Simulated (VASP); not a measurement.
# Br2 in VASP: single point with PBE+D3(BJ)

Aim: the single point of Br2 with PBE+D3(BJ).

All numbers are computed with VASP 6.6.1; they aren't measurements. Logs are shortened: lines on timing, memory, paths and dates and some standing lists are left out, and cuts for length are marked.

## Step 1: The cell of the first run

The cell holds a molecule in a box, 2 atoms: a = 9.216 Å, b = 6.517 Å, c = 22.612 Å, α = 90.00°, β = 90.00°, γ = 90.00°.

## Step 2: Single point, PBE+D3(BJ)

Input file INCAR:

```
PREC = Accurate ; ENCUT = 400
EDIFF = 1E-6 ; ISMEAR = 0
SIGMA = 0.05 ; LREAL = False
LASPH = True ; NELM = 120
ALGO = Normal ; ISIF = 2
LWAVE = False ; LCHARG = False
LDIPOL = True ; IDIPOL = 3
DIPOL = 0.5 0.5 0.647 ; GGA = PE
IVDW = 12 ; NBANDS = 14
GGA_COMPAT = False ; NELMDL = -8
```

Input file KPOINTS:

```
regular mesh
0
Gamma
  2 3 1
```

Input file POSCAR:

```
Br
1.0
    9.2158675489      0.0000000000      0.0000000000
    0.0000000000      6.5166024383      0.0000000000
    0.0000000000      0.0000000000     22.6119337744
Br
2
Direct
    0.2678190792      0.9608100760      0.6713997518
    0.3933550435      0.6637153366      0.6235932271
```

Potentials or basis: VASP PAW PBE potentials, release 64 (Br).

The run is started by

```
> cat potpaw_PBE.64/Br/POTCAR > POTCAR
> mpirun -np 1 vasp_std > vasp.out
```

OUTCAR:

```text
PREC = Accurate
   ENCUT = 400
   EDIFF = 1E-6
   ISMEAR = 0
   LREAL = False
   LASPH = True
   NELM = 120
   ISIF = 2
   GGA = PE
   IVDW = 12
   NELMDL = -8
 IVDW          = 12

 ion  position               nearest neighbor table
   1  0.268  0.961  0.671-   2 2.50
   2  0.393  0.664  0.624-   1 2.50

  LATTYP: Found a simple orthorhombic cell.
 ALAT       =     6.5166024383
 B/A-ratio  =     1.4142135624
 C/A-ratio  =     3.4698961596

  Lattice vectors:

 A1 = (   0.0000000000,  -6.5166024383,   0.0000000000)
 A2 = (   9.2158675489,   0.0000000000,   0.0000000000)
 A3 = (   0.0000000000,   0.0000000000,  22.6119337744)

Analysis of symmetry for initial positions (statically):
=====================================================================
 Subroutine PRICEL returns:
 Original cell was already a primitive cell.

 Routine SETGRP: Setting up the symmetry group for a
 simple orthorhombic supercell.

 Subroutine GETGRP returns: Found  2 space group operations
 (whereof  1 operations were pure point group operations)
 out of a pool of  8 trial point group operations.

The static configuration has the point symmetry C_1 .
 The point group associated with its full space group is S_2 .

Analysis of symmetry for dynamics (positions and initial velocities):
=====================================================================
 Subroutine PRICEL returns:
 Original cell was already a primitive cell.

 Routine SETGRP: Setting up the symmetry group for a
 simple orthorhombic supercell.

 Subroutine GETGRP returns: Found  2 space group operations
 (whereof  1 operations were pure point group operations)
 out of a pool of  8 trial point group operations.

The dynamic configuration has the point symmetry C_1 .
 The point group associated with its full space group is S_2 .

 Subroutine INISYM returns: Found  2 space group operations
 (whereof  1 operations are pure point group operations),
 and found     1 'primitive' translations

----------------------------------------------------------------------------------------

                                     Primitive cell

  volume of cell :    1357.9856

  direct lattice vectors                    reciprocal lattice vectors
     9.215867549  0.000000000  0.000000000     0.108508504  0.000000000  0.000000000
     0.000000000  6.516602438  0.000000000     0.000000000  0.153454198  0.000000000
     0.000000000  0.000000000 22.611933774     0.000000000  0.000000000  0.044224435

  length of vectors
     9.215867549  6.516602438 22.611933774     0.108508504  0.153454198  0.044224435

  position of ions in fractional coordinates (direct lattice)
     0.267819079  0.960810076  0.671399752
     0.393355044  0.663715337  0.623593227

  ion indices of the primitive-cell ions
   primitive index   ion index
                 1           1
                 2           2

----------------------------------------------------------------------------------------

 KPOINTS: regular mesh

Automatic generation of k-mesh.
 Grid dimensions read from file:
 generate k-points for:    2    3    1

 Generating k-lattice:

  Cartesian coordinates                     Fractional coordinates (reciprocal lattice)
     0.054254252  0.000000000  0.000000000     0.500000000  0.000000000  0.000000000
     0.000000000  0.051151399  0.000000000     0.000000000  0.333333333  0.000000000
     0.000000000  0.000000000  0.044224435     0.000000000  0.000000000  1.000000000

  Length of vectors
     0.054254252  0.051151399  0.044224435

  Shift w.r.t. Gamma in fractional coordinates (k-lattice)
     0.000000000  0.000000000  0.000000000

 Subroutine IBZKPT returns following result:
 ===========================================

 Found      4 irreducible k-points:

 Following reciprocal coordinates:
            Coordinates               Weight
  0.000000  0.000000  0.000000      1.000000
  0.500000  0.000000  0.000000      1.000000
  0.000000  0.333333  0.000000      2.000000
  0.500000  0.333333  0.000000      2.000000
   k-points           NKPTS =      4   k-points in BZ     NKDIM =      4   number of bands    NBANDS=     14
   number of dos      NEDOS =    301   number of ions     NIONS =      2
   total plane-waves  NPLWV = 432000
   dimension x,y,z NGX =    60 NGY =   48 NGZ =  150
   dimension x,y,z NGXF=   120 NGYF=   96 NGZF=  300
   ions per type =               2
   NGX,Y,Z   is equivalent  to a cutoff of  10.82, 12.25, 11.03 a.u.
   NGXF,Y,Z  is equivalent  to a cutoff of  21.65, 24.49, 22.06 a.u.
 SYSTEM =  unknown system
   PREC   = accura    normal or accurate (medium, high low for compatibility)
   ISTART =      0    job   : 0-new  1-cont  2-samecut
   ICHARG =      2    charge: 1-file 2-atom 10-const
   ISPIN  =      1    spin polarized calculation?
   LNONCOLLINEAR =      F non collinear calculations
   LSORBIT =      F    spin-orbit coupling
   LASPH  =      T    aspherical Exc in radial PAW
   ENCUT  =  400.0 eV  29.40 Ry    5.42 a.u.  15.03 10.63 36.87*2*pi/ulx,y,z
   NELM   =    120;   NELMIN=  2; NELMDL= -8     # of ELM steps
   EDIFF  = 0.1E-05   stopping-criterion for ELM
   LREAL  =      F    real-space projection
   EDIFFG = 0.1E-04   stopping-criterion for IOM
   NSW    =      0    number of steps for IOM
   IBRION =     -1    ionic relax: 0-MD 1-quasi-New 2-CG
   NFREE  =      0    steps in history (QN), initial steepest desc. (CG)
   ISIF   =      2    stress and relaxation
   ISYM   =      2    0-nonsym 1-usesym 2-fastsym
   POTIM  = 0.5000    time-step for ionic-motion
   TEBEG  =    0.0;   TEEND  =   0.0 temperature during run
   PSTRESS=    0.0 pullay stress
   NELECT =      14.0000    total number of electrons
   NUPDOWN=      -1.0000    fix difference up-down
   EMIN   =  10.00;   EMAX   =-10.00  energy-range for DOS
   EFERMI =   0.00;   METHOD = LEGACY
   ISMEAR =     0;   SIGMA  =   0.05  broadening in eV -4-tet -1-fermi 0-gaus
   EFERMI_NEDOS =   21; number of points for ismear=-14 and -15
   IALGO  =     38    algorithm
   IMIX   =      4    mixing-type and parameters
     AMIX     =   0.40;   BMIX     =  1.00
     AMIX_MAG =   1.60;   BMIX_MAG =  1.00
  volume/ion in A,a.u.               =     678.99      4582.07
  Fermi-wavevector in a.u.,A,eV,Ry     =   0.356303  0.673314  1.727282  0.126952
  Thomas-Fermi vector in A             =   1.272810
   LORBIT       =      0    0 simple, 1 ext, 2 COOP (PROOUT), +10 PAW based schemes
   GGA     = PE    functional components
   LHFCALC =     F    Hartree Fock is set to
   AEXX    =    0.0000 exact exchange contribution
   IVDW    =    12    specifies the selected vdW correction
   LEPSILON=     F    determine dielectric tensor
   LRPA    =     F    only Hartree local field effects (RPA)
 non-spin polarized calculation
 Gauss-broadening in eV      SIGMA  =   0.05
  energy-cutoff  :      400.00
  volume of cell :     1357.99
 maximum number of plane-waves:     24722
   NGX = 31   NGY = 21   NGZ = 73

 dipolmoment           0.000000      0.000000      0.000000 electrons x Angstroem

 number of electron      13.9999997 magnetization

 dipolmoment           0.000000      0.000000     -0.000000 electrons x Angstroem

 Free energy of the ion-electron system (eV)
  ---------------------------------------------------
  ext. energy  EPLUGINS =         0.00000000
  ---------------------------------------------------
  free energy    TOTEN  =        -2.82853215 eV

  energy without entropy =       -2.82853215  energy(sigma->0) =       -2.82853215

 E-fermi :  -6.5371     XC(G=0):  -0.7924

 val. band max:       -6.7991458127   @ k =   0.5000   0.3333   0.0000
 cond. band min:      -5.3438655262   @ k =   0.0000   0.3333   0.0000
 fundamental gap:      1.4552802865
 Fermi energy:        -6.5371184610

 k-point     1 :       0.0000    0.0000    0.0000
  band No.  band energies     occupation
      1     -21.0694      2.00000
      2     -19.2638      2.00000
      3     -10.2013      2.00000
      4      -8.2355      2.00000
      5      -8.1930      2.00000
      6      -6.8998      2.00000
      7      -6.8113      2.00000
      8      -5.3082      0.00000
      9      -0.6689      0.00000
     10       0.2447      0.00000
     11       0.3803      0.00000
     12       1.0731      0.00000
     13       1.1190      0.00000
     14       1.3106      0.00000

 k-point     2 :       0.5000    0.0000    0.0000
  band No.  band energies     occupation
      1     -21.0694      2.00000
      2     -19.2638      2.00000
      3     -10.2013      2.00000
      4      -8.2359      2.00000
      5      -8.1933      2.00000
      6      -6.8997      2.00000
      7      -6.8109      2.00000
      8      -5.3087      0.00000
      9      -0.3706      0.00000
     10       0.1612      0.00000
     11       0.5748      0.00000
     12       0.7170      0.00000
     13       0.8230      0.00000
     14       0.8340      0.00000

 k-point     3 :       0.0000    0.3333    0.0000
  band No.  band energies     occupation
      1     -21.0660      2.00000
      2     -19.2700      2.00000
      3     -10.1824      2.00000
      4      -8.2593      2.00000
      5      -8.2225      2.00000
      6      -6.8310      2.00000
      7      -6.7994      2.00000
      8      -5.3439      0.00000
      9      -0.2080      0.00000
     10       0.5850      0.00000
     11       0.7720      0.00000
     12       0.9996      0.00000
     13       1.3302      0.00000
     14       1.3952      0.00000

 k-point     4 :       0.5000    0.3333    0.0000
  band No.  band energies     occupation
      1     -21.0660      2.00000
      2     -19.2700      2.00000
      3     -10.1824      2.00000
      4      -8.2595      2.00000
      5      -8.2228      2.00000
      6      -6.8307      2.00000
      7      -6.7991      2.00000
      8      -5.3437      0.00000
      9       0.1042      0.00000
     10       0.4807      0.00000
     11       0.8962      0.00000
     12       1.0944      0.00000
     13       1.1968      0.00000
     14       1.2291      0.00000

------------------------ aborting loop because EDIFF is reached ----------------------------------------

 vacuum level on the upper side and lower side of the slab       (xc-potential included)        -0.044        -0.044

 Edisp (eV)   -0.04875

 E8    (eV) :    -0.0203

  FORCE on cell =-STRESS in cart. coord.  units (eV):
  Direction    XX          YY          ZZ          XY          YZ          ZX
  --------------------------------------------------------------------------------------
  -------------------------------------------------------------------------------------
  Total      -1.02578    -2.90441    -0.89186     1.61655    -1.51087     0.92959
  in kB      -1.21023    -3.42667    -1.05224     1.90724    -1.78255     1.09674
  external pressure =       -1.90 kB  Pullay stress =        0.00 kB

 VOLUME and BASIS-vectors are now :
 -----------------------------------------------------------------------------
  energy-cutoff  :      400.00
  volume of cell :     1357.99
      direct lattice vectors                 reciprocal lattice vectors
     9.215867549  0.000000000  0.000000000     0.108508504  0.000000000  0.000000000
     0.000000000  6.516602438  0.000000000     0.000000000  0.153454198  0.000000000
     0.000000000  0.000000000 22.611933774     0.000000000  0.000000000  0.044224435

 POSITION                                       TOTAL-FORCE (eV/Angst)
 -----------------------------------------------------------------------------------
      2.46819      6.26122     15.18165         0.860557     -1.398484     -0.804379
      3.62511      4.32517     14.10065        -0.860557      1.398484      0.804379
 -----------------------------------------------------------------------------------
    total drift:                               -0.000020      0.000004      0.000034

  FREE ENERGIE OF THE ION-ELECTRON SYSTEM (eV)
  ---------------------------------------------------
  free  energy   TOTEN  =        -2.8772778673 eV

  energy  without entropy=       -2.8772778673  energy(sigma->0) =       -2.87727787

 vacuum level on the upper side and lower side of the slab         0.269         0.269
```

Run time: 2.5 min. Hardware: 1 thread of Intel Xeon Platinum 8259CL at 2.50GHz (Skylake/Cascade Lake), shared host; peak memory 0.78 GiB.

Results:

```yaml
Free_energy: -2.8773 eV
Largest_force: 1.828 eV/Å
Gap_between_the_frontier_levels: 1.46 eV
Dispersion_energy_per_atom: -0.024 eV
```

Forces in eV/Å, atoms in the order of the input:
```
Br   0.861 -1.398 -0.804
Br  -0.861  1.398  0.804
```
